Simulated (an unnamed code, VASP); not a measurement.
**MgTl: VASP beside the unnamed code**

Contents of INCAR:

```
SYSTEM = MgTl
ALGO = Fast
EDIFF = 1E-6
ENCUT = 520
GGA = PS
ISIF = 2
ISMEAR = 0
LASPH = .True.
LCHARG = .False.
LREAL = .False.
LWAVE = .False.
NBANDS = 23
NELM = 60
PREC = Accurate
SIGMA = 0.1
```

Contents of KPOINTS:

```
k-points
0
Gamma
  15 15 6
  0 0 0
```

POSCAR

```
MgTl
1.0
    3.3092988443      0.0000000000      0.0000000000
   -1.6546494222      2.8659368679      0.0000000000
    0.0000000000      0.0000000000      9.4021424576
Mg Tl
2 2
Direct
    0.3333333300      0.6666666700      0.6381350000
    0.6666666700      0.3333333300      0.3618650000
    0.6666666700      0.3333333300      0.8871940000
    0.3333333300      0.6666666700      0.1128060000
```

Input for the unnamed code:

```yaml
crystal:
  lattice:
    - [3.3092988443, 0.0, 0.0]
    - [-1.6546494222, 2.8659368679, 0.0]
    - [0.0, 0.0, 9.4021424576]
  atoms:
    - { symbol: Mg, position: [0.33333333, 0.66666667, 0.638135] }
    - { symbol: Mg, position: [0.66666667, 0.33333333, 0.361865] }
    - { symbol: Tl, position: [0.66666667, 0.33333333, 0.887194] }
    - { symbol: Tl, position: [0.33333333, 0.66666667, 0.112806] }
basis:
  ecutwfc: 420
kpoints:
  mp_grid: { grid: [15, 15, 6] }
hamiltonian:
  xc: pbesol
scf:
  occupations: { method: gaussian, width: 0.1 }
output:
  forces: true
  stress: true
  eigenvalues: true
  write_density: true
  write_potential: true
  elf: true
  volumetric_format: npy
```

Alike in both runs: task single point; functional PBEsol; k mesh 15 × 15 × 6; occupations gaussian, width 0.1 eV; no spin polarisation.

|  | VASP | unnamed code |
| --- | --- | --- |
| version | VASP 6.6.1 | unnamed code |
| potentials or method | VASP PAW PBE potentials, release 64 (Mg, Tl_d) | scalar-relativistic, plane waves, PAW |
| plane-wave cutoff (eV) | 520 | 420 |
| valence electrons in the cell | 30 | 46 |

VASP gave:

| Item | Value |
| --- | --- |
| gap on the k mesh at the Fermi level (eV) | none |
| pressure (GPa) | 9.5 |
| largest component of the traceless stress (GPa) | 1.81 |
| rms of the force components (eV/Å) | 0.880 |

Which values does the unnamed code return?

gap on the k mesh at the Fermi level (eV): none; pressure (GPa): 9.6; largest component of the traceless stress (GPa): 1.81; rms of the force components (eV/Å): 0.871.

Atom by atom the forces differ by 0.009 eV/Å (rms over components). A gap of «none» marks a metal or a gap that the smearing closes. With one functional, cell and mesh, what is left measures potentials, basis and numerics. The two sets of potentials don't hold the same shells in valence.

Caveats: the PAW data sets were made with another functional, which shifts forces and pressure a little (VASP). Spin-orbit coupling is left out, which matters for the levels of Tl.

Time and hardware:

- unnamed code: 40 s of wall time on 1 thread (processor not recorded), started by `dft run input.yaml --threads 1 --pin off --max-ram 1331MiB --backend cpu --events-out ev --progress --plain --runs-dir out`.

Each time is that of a single run on a host shared with other jobs, which can slow it. A run may also have computed things that aren't shown. The unnamed code was a development build. These times show the scale of the cost.
